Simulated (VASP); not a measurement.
# TmCd (Pm-3m) in VASP: notebook, part 2 of 2

VASP 6.6.1. Earlier steps stand in the parts before.

### Step 4. Single point, PBEsol, collinear spin, ferromagnetic start

INCAR

```
SYSTEM = TmCd
ADDGRID  = .False.      
ALGO     = Normal         ! electronic algorithm
EDIFF    = 1E-6           ! SCF threshold, eV
ENCUT    = 450            ! plane-wave cutoff, eV
GGA      = PS             ! functional
ISIF     = 2              ! what is computed and relaxed
ISMEAR   = -1             ! smearing method
ISPIN    = 2              ! spin polarisation
LASPH    = .False.        ! aspherical terms in the spheres
LCHARG   = .False.        ! write CHGCAR
LMAXMIX  = 6              ! l up to which the mixer works
LORBIT   = 11             ! projections on sites
LREAL    = .False.        ! projectors in reciprocal space
LWAVE    = .False.        ! write WAVECAR
MAGMOM   = 2 0            ! initial moments
NELM     = 100            ! most SCF steps
PREC     = Accurate       ! precision mode
SIGMA    = 0.2            ! smearing width, eV
```

KPOINTS

```
k-points
0
Gamma
  5 5 5
  0 0 0
```

POSCAR

```
TmCd
1.0
    3.6450000000      0.0000000000      0.0000000000
    0.0000000000      3.6450000000      0.0000000000
    0.0000000000      0.0000000000      3.6450000000
Tm Cd
1 1
Direct
    0.5000000000      0.5000000000      0.5000000000
    0.0000000000      0.0000000000      0.0000000000
```

On the command line:

```console
$ cat potpaw_PBE.64/Tm/POTCAR potpaw_PBE.64/Cd/POTCAR > POTCAR
$ mpirun -np 1 vasp_std > vasp.out
```

Wall time 12 s (1 thread of Intel Xeon 6975P-C (Granite Rapids), shared host); peak memory 0.18 GiB.

These settings aren't checked as converged: the numbers below hold their error.

Results:

| Property | Result |
| --- | --- |
| Free energy | -6.8304 eV |
| Pressure | 2.5 GPa |
| Band gap on the k mesh | none (metal or under the smearing width) |
| Net moment | 1.29 μB per cell |
| Site moments | Tm +1.27; Cd -0.00 μB |
| Valence electrons inside the program's atomic spheres | Tm 21.04; Cd 10.41 |

Caveat: the magnetic or orbital state may not be the lowest; the PAW data sets were made with another functional, which shifts forces and pressure a little; spin-orbit coupling is left out, which moves the levels of the heavy elements; without U or exact exchange the f levels are misplaced, which can shift volumes.

### Step 5. Single point, PBEsol, collinear spin, ferromagnetic start

INCAR is that of step 4.

KPOINTS is that of step 4.

POSCAR

```
TmCd
1.0
    3.6450000000      0.0000000000      0.0000000000
    0.0000000000      3.6450000000      0.0000000000
    0.0000000000      0.0000000000      3.6450000000
Tm Cd
1 1
Direct
    0.5373250000      0.4986990000      0.4883390000
   -0.0083900000      0.0003510000     -0.0128780000
```

On the command line:

```console
$ cat potpaw_PBE.64/Tm/POTCAR potpaw_PBE.64/Cd/POTCAR > POTCAR
$ mpirun -np 1 vasp_std > vasp.out
```

It took 60 s on 1 thread of Intel Xeon 6975P-C (Granite Rapids), shared host; peak memory 0.25 GiB.

These settings aren't checked as converged: the numbers below hold their error.

What came out:

| Quantity | Value |
| --- | --- |
| Free energy | -6.7800 eV |
| Pressure | 2.7 GPa |
| Largest force | 0.604 eV/Å |
| Band gap on the k mesh | none (metal or under the smearing width) |
| Net moment | 1.29 μB per cell |
| Site moments | Tm +1.28; Cd -0.00 μB |
| Valence electrons inside the program's atomic spheres | Tm 21.05; Cd 10.42 |

Caveat: the magnetic or orbital state may not be the lowest; the PAW data sets were made with another functional, which shifts forces and pressure a little; spin-orbit coupling is left out, which moves the levels of the heavy elements; without U or exact exchange the f levels are misplaced, which can shift volumes.

### Step 6. Single point, PBEsol, collinear spin, ferromagnetic start

INCAR

```
SYSTEM = TmCd
ADDGRID  = .False.      
ALGO     = Normal         ! electronic algorithm
EDIFF    = 1E-4           ! SCF threshold, eV
ENCUT    = 450            ! plane-wave cutoff, eV
GGA      = PS             ! functional
ISIF     = 2              ! what is computed and relaxed
ISMEAR   = -1             ! smearing method
ISPIN    = 2              ! spin polarisation
LASPH    = .True.         ! aspherical terms in the spheres
LCHARG   = .False.        ! write CHGCAR
LMAXMIX  = 6              ! l up to which the mixer works
LORBIT   = 11             ! projections on sites
LREAL    = Auto         
LWAVE    = .False.        ! write WAVECAR
MAGMOM   = 2 0            ! initial moments
NELM     = 100            ! most SCF steps
PREC     = Normal         ! precision mode
SIGMA    = 0.2            ! smearing width, eV
```

KPOINTS is that of step 5.

POSCAR

```
TmCd
1.0
    3.6450000000      0.0000000000      0.0000000000
    0.0000000000      3.6450000000      0.0000000000
    0.0000000000      0.0000000000      3.6450000000
Tm Cd
1 1
Direct
    0.5000000000      0.5000000000      0.5000000000
    0.0000000000      0.0000000000      0.0000000000
```

Potentials or basis: VASP PAW PBE potentials, release 64 (Tm, Cd).

On the command line:

```console
$ cat potpaw_PBE.64/Tm/POTCAR potpaw_PBE.64/Cd/POTCAR > POTCAR
$ mpirun -np 1 vasp_std > vasp.out
```

OUTCAR:

```text
SYSTEM = TmCd
   EDIFF = 1E-4
   ENCUT = 450
   GGA = PS
   ISIF = 2
   ISMEAR = -1
   ISPIN = 2
   LASPH = .True.
   LORBIT = 11
   LREAL = Auto
   NELM = 100
   PREC = Normal

 Found     10 irreducible k-points:

 Following reciprocal coordinates:
            Coordinates               Weight
  0.000000  0.000000  0.000000      1.000000
  0.200000  0.000000  0.000000      6.000000
  0.400000  0.000000  0.000000      6.000000
  0.200000  0.200000  0.000000     12.000000
  0.400000  0.200000  0.000000     24.000000
  0.400000  0.400000  0.000000     12.000000
[... 393 lines left out ...]
  energy-cutoff  :      450.00
  volume of cell :       48.43
      direct lattice vectors                 reciprocal lattice vectors
     3.645000000  0.000000000  0.000000000     0.274348422  0.000000000  0.000000000
     0.000000000  3.645000000  0.000000000     0.000000000  0.274348422  0.000000000
     0.000000000  0.000000000  3.645000000     0.000000000  0.000000000  0.274348422

 POSITION                                       TOTAL-FORCE (eV/Angst)
 -----------------------------------------------------------------------------------
      1.82250      1.82250      1.82250         0.000000      0.000000      0.000000
      0.00000      0.00000      0.00000         0.000000      0.000000      0.000000
 -----------------------------------------------------------------------------------
    total drift:                               -0.000000      0.000000     -0.000000

  FREE ENERGIE OF THE ION-ELECTRON SYSTEM (eV)
  ---------------------------------------------------
  free  energy   TOTEN  =        -6.8306462824 eV

  energy  without entropy=       -6.0488101712  energy(sigma->0) =       -6.43972823

 total charge

# of ion       s       p       d       f       tot
--------------------------------------------------
    1        2.163   5.984   0.394  12.491  21.032
    2        0.621   0.373   9.424   0.000  10.417
--------------------------------------------------
tot          2.783   6.357   9.818  12.491  31.449

 magnetization (x)

# of ion       s       p       d       f       tot
--------------------------------------------------
    1        0.002  -0.012   0.006   1.291   1.287
    2       -0.003  -0.000  -0.001   0.000  -0.004
--------------------------------------------------
tot         -0.001  -0.012   0.005   1.291   1.283
```

Run time: 9.9 s. Hardware: 1 thread of Intel Xeon 6975P-C (Granite Rapids), shared host; peak memory 0.15 GiB.

These settings aren't checked as converged: the numbers below hold their error.

What came out:

```
Free energy                                           : -6.8306 eV
Pressure                                              : 10.2 GPa
Band gap on the k mesh                                : none (metal or under the smearing width)
Net moment                                            : 1.28 μB per cell
Site moments                                          : Tm +1.29; Cd -0.00 μB
Valence electrons inside the program's atomic spheres : Tm 21.03; Cd 10.42
```

Caveat: the magnetic or orbital state may not be the lowest; the PAW data sets were made with another functional, which shifts forces and pressure a little; spin-orbit coupling is left out, which moves the levels of the heavy elements; without U or exact exchange the f levels are misplaced, which can shift volumes.

### Step 7. The reference run

An earlier run on the cell as given: functional PBE; potentials or basis VASP PAW PBE potentials, release 64 (Tm, Cd); cutoff 520 eV; k mesh 7 × 7 × 7; occupations fermi-dirac, width 0.05 eV; collinear spin, ferromagnetic start; starting moments [2.0, 0.0] μB.

- Pressure: 5.8 GPa
- Band gap on the k mesh: none (metal or under the smearing width)
- Net moment: 1.35 μB per cell
- Site moments: Tm +1.33; Cd -0.00 μB
- Valence electrons inside the program's atomic spheres: Tm 21.05; Cd 10.42
